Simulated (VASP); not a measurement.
# HfMo2 (Fd-3m) in VASP: single point with r2SCAN

Aim: the single point of HfMo2 with r2SCAN.

All numbers are computed with VASP 6.6.1; they aren't measurements. Logs are shortened: lines on timing, memory, paths and dates and some standing lists are left out, and cuts for length are marked.

## Step 1: The cell of the first run

Symmetry: Fd-3m, No. 227, cubic system. The conventional cell has a = 7.699 Å, b = 7.699 Å, c = 7.699 Å, α = 90.00°, β = 90.00°, γ = 90.00°. Hf (site symmetry -43m) has 12 Mo at 3.19 Å and 4 Hf at 3.33 Å within 4.2 Å. Mo (site symmetry -3m) has 6 Mo at 2.72 Å and 6 Hf at 3.19 Å within 3.6 Å.

## Step 2: Single point, r2SCAN

Input file POSCAR:

```
HfMo2
1.0
    0.0000000000      3.8494074900      3.8494074900
    3.8494074900      0.0000000000      3.8494074900
    3.8494074900      3.8494074900      0.0000000000
Hf Mo
2 4
Direct
    0.0000000000      0.0000000000      0.0000000000
    0.2500000000      0.2500000000      0.2500000000
    0.6250000000      0.6250000000      0.6250000000
    0.1250000000      0.6250000000      0.6250000000
    0.6250000000      0.6250000000      0.1250000000
    0.6250000000      0.1250000000      0.6250000000
```

Input file INCAR.step1:

```
SYSTEM = HfMo2
PREC = Accurate ; ENCUT = 520
ISMEAR = -1 ; SIGMA = 0.1
LREAL = .FALSE. ; LASPH = .TRUE.
NELM = 80 ; NBANDS = 47
GGA = PE ; ALGO = Normal
EDIFF = 1E-4 ; LWAVE = .TRUE.
LCHARG = .FALSE.
```

Input file INCAR.step2:

```
SYSTEM = HfMo2
PREC = Accurate ; ENCUT = 520
EDIFF = 1E-7 ; ISMEAR = -1
SIGMA = 0.1 ; LREAL = .FALSE.
LASPH = .TRUE. ; NELM = 80
ALGO = Normal ; ISIF = 2
LWAVE = .FALSE. ; LCHARG = .FALSE.
METAGGA = R2SCAN ; LMIXTAU = .TRUE.
NBANDS = 47 ; ISTART = 1
```

Input file KPOINTS:

```
regular mesh
0
G
  8 8 8
  0 0 0
```

Potentials or basis: VASP PAW PBE potentials, release 64 (Hf_pv, Mo_sv).

Started as:

```console
> cat potpaw_PBE.64/Hf_pv/POTCAR potpaw_PBE.64/Mo_sv/POTCAR > POTCAR
> cp INCAR.step1 INCAR
> mpirun -np 1 vasp_std > vasp.out
> cp INCAR.step2 INCAR
> mpirun -np 1 vasp_std > vasp.out
```

OUTCAR:

```text
SYSTEM = HfMo2
   PREC = Accurate
   ENCUT = 520
   EDIFF = 1E-7
   ISMEAR = -1
   LREAL = .FALSE.
   LASPH = .TRUE.
   NELM = 80
   ISIF = 2
   METAGGA = R2SCAN
   ISTART = 1

 ion  position               nearest neighbor table
   1  0.000  0.000  0.000-   3 3.19   3 3.19   3 3.19   4 3.19   5 3.19   6 3.19   6 3.19   4 3.19
                             6 3.19   5 3.19   4 3.19   5 3.19   2 3.33   2 3.33   2 3.33   2 3.33
   2  0.250  0.250  0.250-   4 3.19   5 3.19   6 3.19   3 3.19   3 3.19   3 3.19   4 3.19   4 3.19
                             5 3.19   6 3.19   5 3.19   6 3.19   1 3.33   1 3.33   1 3.33   1 3.33
   3  0.625  0.625  0.625-   4 2.72   5 2.72   6 2.72   5 2.72   6 2.72   4 2.72   1 3.19   2 3.19
                             1 3.19   2 3.19   1 3.19   2 3.19
   4  0.125  0.625  0.625-   3 2.72   5 2.72   6 2.72   3 2.72   5 2.72   6 2.72   1 3.19   2 3.19
                             2 3.19   1 3.19   2 3.19   1 3.19
   5  0.625  0.625  0.125-   3 2.72   3 2.72   4 2.72   6 2.72   6 2.72   4 2.72   1 3.19   2 3.19
                             1 3.19   2 3.19   1 3.19   2 3.19
   6  0.625  0.125  0.625-   3 2.72   5 2.72   3 2.72   4 2.72   5 2.72   4 2.72   1 3.19   2 3.19
                             1 3.19   2 3.19   1 3.19   2 3.19

  LATTYP: Found a face centered cubic cell.
 ALAT       =     7.6988149800

  Lattice vectors:

 A1 = (   0.0000000000,   3.8494074900,   3.8494074900)
 A2 = (   3.8494074900,   0.0000000000,   3.8494074900)
 A3 = (   3.8494074900,   3.8494074900,   0.0000000000)

Analysis of symmetry for initial positions (statically):
=====================================================================
 Subroutine PRICEL returns:
 Original cell was already a primitive cell.

 Routine SETGRP: Setting up the symmetry group for a
 face centered cubic supercell.

 Subroutine GETGRP returns: Found 48 space group operations
 (whereof 24 operations were pure point group operations)
 out of a pool of 48 trial point group operations.

The static configuration has the point symmetry T_d .
 The point group associated with its full space group is O_h .

Analysis of symmetry for dynamics (positions and initial velocities):
=====================================================================
 Subroutine PRICEL returns:
 Original cell was already a primitive cell.

 Routine SETGRP: Setting up the symmetry group for a
 face centered cubic supercell.

 Subroutine GETGRP returns: Found 48 space group operations
 (whereof 24 operations were pure point group operations)
 out of a pool of 48 trial point group operations.

The dynamic configuration has the point symmetry T_d .
 The point group associated with its full space group is O_h .

 Subroutine INISYM returns: Found 48 space group operations
 (whereof 24 operations are pure point group operations),
 and found     1 'primitive' translations

----------------------------------------------------------------------------------------

                                     Primitive cell

  volume of cell :     114.0806

  direct lattice vectors                    reciprocal lattice vectors
     0.000000000  3.849407490  3.849407490    -0.129890120  0.129890120  0.129890120
     3.849407490  0.000000000  3.849407490     0.129890120 -0.129890120  0.129890120
     3.849407490  3.849407490  0.000000000     0.129890120  0.129890120 -0.129890120

  length of vectors
     5.443884279  5.443884279  5.443884279     0.224976287  0.224976287  0.224976287

  position of ions in fractional coordinates (direct lattice)
     0.000000000  0.000000000  0.000000000
     0.250000000  0.250000000  0.250000000
     0.625000000  0.625000000  0.625000000
     0.125000000  0.625000000  0.625000000
     0.625000000  0.625000000  0.125000000
     0.625000000  0.125000000  0.625000000

  ion indices of the primitive-cell ions
   primitive index   ion index
                 1           1
                 2           2
                 3           3
                 4           4
                 5           5
                 6           6

----------------------------------------------------------------------------------------

 KPOINTS: regular mesh

Automatic generation of k-mesh.
 Grid dimensions read from file:
 generate k-points for:    8    8    8

 Generating k-lattice:

  Cartesian coordinates                     Fractional coordinates (reciprocal lattice)
    -0.016236265  0.016236265  0.016236265     0.125000000  0.000000000  0.000000000
     0.016236265 -0.016236265  0.016236265     0.000000000  0.125000000  0.000000000
     0.016236265  0.016236265 -0.016236265     0.000000000  0.000000000  0.125000000

  Length of vectors
     0.028122036  0.028122036  0.028122036

  Shift w.r.t. Gamma in fractional coordinates (k-lattice)
     0.000000000  0.000000000  0.000000000

 Subroutine IBZKPT returns following result:
 ===========================================

 Found     29 irreducible k-points:

 Following reciprocal coordinates:
            Coordinates               Weight
  0.000000  0.000000  0.000000      1.000000
  0.125000  0.000000  0.000000      8.000000
  0.250000  0.000000  0.000000      8.000000
  0.375000  0.000000  0.000000      8.000000
  0.500000  0.000000  0.000000      4.000000
  0.125000  0.125000  0.000000      6.000000
[... 16 lines left out ...]
  0.500000  0.250000  0.125000     48.000000
 -0.375000  0.250000  0.125000     24.000000
 [... further k-points ...]
   k-points           NKPTS =     29   k-points in BZ     NKDIM =     29   number of bands    NBANDS=     47
   number of dos      NEDOS =    301   number of ions     NIONS =      6
   total plane-waves  NPLWV =  64000
   dimension x,y,z NGX =    40 NGY =   40 NGZ =   40
   dimension x,y,z NGXF=    80 NGYF=   80 NGZF=   80
   ions per type =               2   4
   NGX,Y,Z   is equivalent  to a cutoff of  12.22, 12.22, 12.22 a.u.
   NGXF,Y,Z  is equivalent  to a cutoff of  24.43, 24.43, 24.43 a.u.
 SYSTEM =  HfMo2
   PREC   = accura    normal or accurate (medium, high low for compatibility)
   ISTART =      1    job   : 0-new  1-cont  2-samecut
   ICHARG =      0    charge: 1-file 2-atom 10-const
   ISPIN  =      1    spin polarized calculation?
   LNONCOLLINEAR =      F non collinear calculations
   LSORBIT =      F    spin-orbit coupling
   LASPH  =      T    aspherical Exc in radial PAW
   ENCUT  =  520.0 eV  38.22 Ry    6.18 a.u.  10.12 10.12 10.12*2*pi/ulx,y,z
   NELM   =     80;   NELMIN=  2; NELMDL=  0     # of ELM steps
   EDIFF  = 0.1E-06   stopping-criterion for ELM
   LREAL  =      F    real-space projection
   EDIFFG = 0.1E-05   stopping-criterion for IOM
   NSW    =      0    number of steps for IOM
   IBRION =     -1    ionic relax: 0-MD 1-quasi-New 2-CG
   NFREE  =      0    steps in history (QN), initial steepest desc. (CG)
   ISIF   =      2    stress and relaxation
   ISYM   =      2    0-nonsym 1-usesym 2-fastsym
   POTIM  = 0.5000    time-step for ionic-motion
   TEBEG  =    0.0;   TEEND  =   0.0 temperature during run
   PSTRESS=    0.0 pullay stress
   NELECT =      76.0000    total number of electrons
   NUPDOWN=      -1.0000    fix difference up-down
   EMIN   =  10.00;   EMAX   =-10.00  energy-range for DOS
   EFERMI =   0.00;   METHOD = LEGACY
   ISMEAR =    -1;   SIGMA  =   0.10  broadening in eV -4-tet -1-fermi 0-gaus
   EFERMI_NEDOS =   21; number of points for ismear=-14 and -15
   IALGO  =     38    algorithm
   IMIX   =      4    mixing-type and parameters
     AMIX     =   0.40;   BMIX     =  1.00
     AMIX_MAG =   1.60;   BMIX_MAG =  1.00
  volume/ion in A,a.u.               =      19.01       128.31
  Fermi-wavevector in a.u.,A,eV,Ry     =   1.429801  2.701931 27.814795  2.044330
  Thomas-Fermi vector in A             =   2.549715
   LORBIT       =      0    0 simple, 1 ext, 2 COOP (PROOUT), +10 PAW based schemes
   METAGGA = R2SCAN    functional components
   LHFCALC =     F    Hartree Fock is set to
   AEXX    =    0.0000 exact exchange contribution
   IVDW    =     0    specifies the selected vdW correction
   LEPSILON=     F    determine dielectric tensor
   LRPA    =     F    only Hartree local field effects (RPA)
 non-spin polarized calculation
  energy-cutoff  :      520.00
  volume of cell :      114.08
 maximum number of plane-waves:      3119
   NGX = 21   NGY = 21   NGZ = 21

 number of electron      76.0000008 magnetization

 Free energy of the ion-electron system (eV)
  ---------------------------------------------------
  ext. energy  EPLUGINS =         0.00000000
  ---------------------------------------------------
  free energy    TOTEN  =      -195.48208737 eV

  energy without entropy =     -195.38279027  energy(sigma->0) =     -195.43243882

 E-fermi :   8.1648     XC(G=0): -13.2497

 val. band max:        8.1407978177   @ k =   0.3750   0.3750   0.0000
 cond. band min:       8.2069379700   @ k =   0.3750   0.1250   0.0000
 fundamental gap:      0.0661401522
 Fermi energy:         8.1648103388

 k-point     1 :       0.0000    0.0000    0.0000
  band No.  band energies     occupation
      1     -54.5155      2.00000
      2     -54.2589      2.00000
      3     -54.2589      2.00000
      4     -54.2589      2.00000
      5     -28.8439      2.00000
      6     -28.1172      2.00000
[... 39 lines left out ...]
     46      10.9974      0.00000
     47      11.7837      0.00000

 k-point     2 :       0.1250    0.0000    0.0000
  band No.  band energies     occupation
      1     -54.5084      2.00000
      2     -54.2664      2.00000
      3     -54.2589      2.00000
      4     -54.2589      2.00000
      5     -28.8064      2.00000
      6     -28.1062      2.00000
[... 39 lines left out ...]
     46      10.4374      0.00000
     47      11.7322      0.00000

 k-point     3 :       0.2500    0.0000    0.0000
  band No.  band energies     occupation
      1     -54.4892      2.00000
      2     -54.2865      2.00000
      3     -54.2590      2.00000
      4     -54.2590      2.00000
      5     -28.7098      2.00000
      6     -28.0652      2.00000
[... 1039 lines left out ...]
     46      10.8914      0.00000
     47      11.0270      0.00000

 k-point    24 :      -0.3750    0.2500    0.1250
  band No.  band energies     occupation
      1     -54.4339      2.00000
      2     -54.3433      2.00000
      3     -54.2592      2.00000
      4     -54.2591      2.00000
      5     -28.4564      2.00000
      6     -28.0437      2.00000
[... 39 lines left out ...]
     46      10.8119      0.00000
     47      10.9021      0.00000

 [... further k-points ...]
[... 5 lines left out ...]
  --------------------------------------------------------------------------------------
  -------------------------------------------------------------------------------------
  Total       -7.7627065     -7.7627065     -7.7627065      0.0000000     -0.0000000      0.0000000
  in kB     -109.0214852   -109.0214852   -109.0214852      0.0000000     -0.0000000      0.0000000
  external PRESSURE =    -109.0214852 kB  Pullay stress =       0.0000000 kB

 VOLUME and BASIS-vectors are now :
 -----------------------------------------------------------------------------
  energy-cutoff  :      520.00
  volume of cell :      114.08
      direct lattice vectors                 reciprocal lattice vectors
     0.000000000  3.849407490  3.849407490    -0.129890120  0.129890120  0.129890120
     3.849407490  0.000000000  3.849407490     0.129890120 -0.129890120  0.129890120
     3.849407490  3.849407490  0.000000000     0.129890120  0.129890120 -0.129890120

 POSITION                                       TOTAL-FORCE (eV/Angst)
 -----------------------------------------------------------------------------------
      0.00000      0.00000      0.00000         0.000000      0.000000     -0.000000
      1.92470      1.92470      1.92470        -0.000000      0.000000      0.000000
      4.81176      4.81176      4.81176        -0.000000     -0.000000     -0.000000
      4.81176      2.88706      2.88706        -0.000000     -0.000000     -0.000000
      2.88706      2.88706      4.81176        -0.000000     -0.000000     -0.000000
      2.88706      4.81176      2.88706        -0.000000     -0.000000     -0.000000
 -----------------------------------------------------------------------------------
    total drift:                                0.000000      0.000000      0.000000

  FREE ENERGIE OF THE ION-ELECTRON SYSTEM (eV)
  ---------------------------------------------------
  free  energy   TOTEN  =      -195.4820873671 eV

  energy  without entropy=     -195.3827902684  energy(sigma->0) =     -195.43243882
```

Wall time 8.4 min (1 thread of Intel Xeon Platinum 8375C at 2.90GHz (Ice Lake), shared host); peak memory 0.33 GiB.

What came out:

```yaml
Free_energy: -195.4821 eV
Pressure: -10.9 GPa
Band_gap_on_the_k_mesh: zero (bands 38 and 39 overlap by 1.57 eV)
```

Caveat: the cell stands under tension; the PAW data sets were made with another functional, which shifts forces and pressure a little; spin-orbit coupling is left out, which moves the levels of the heavy elements.
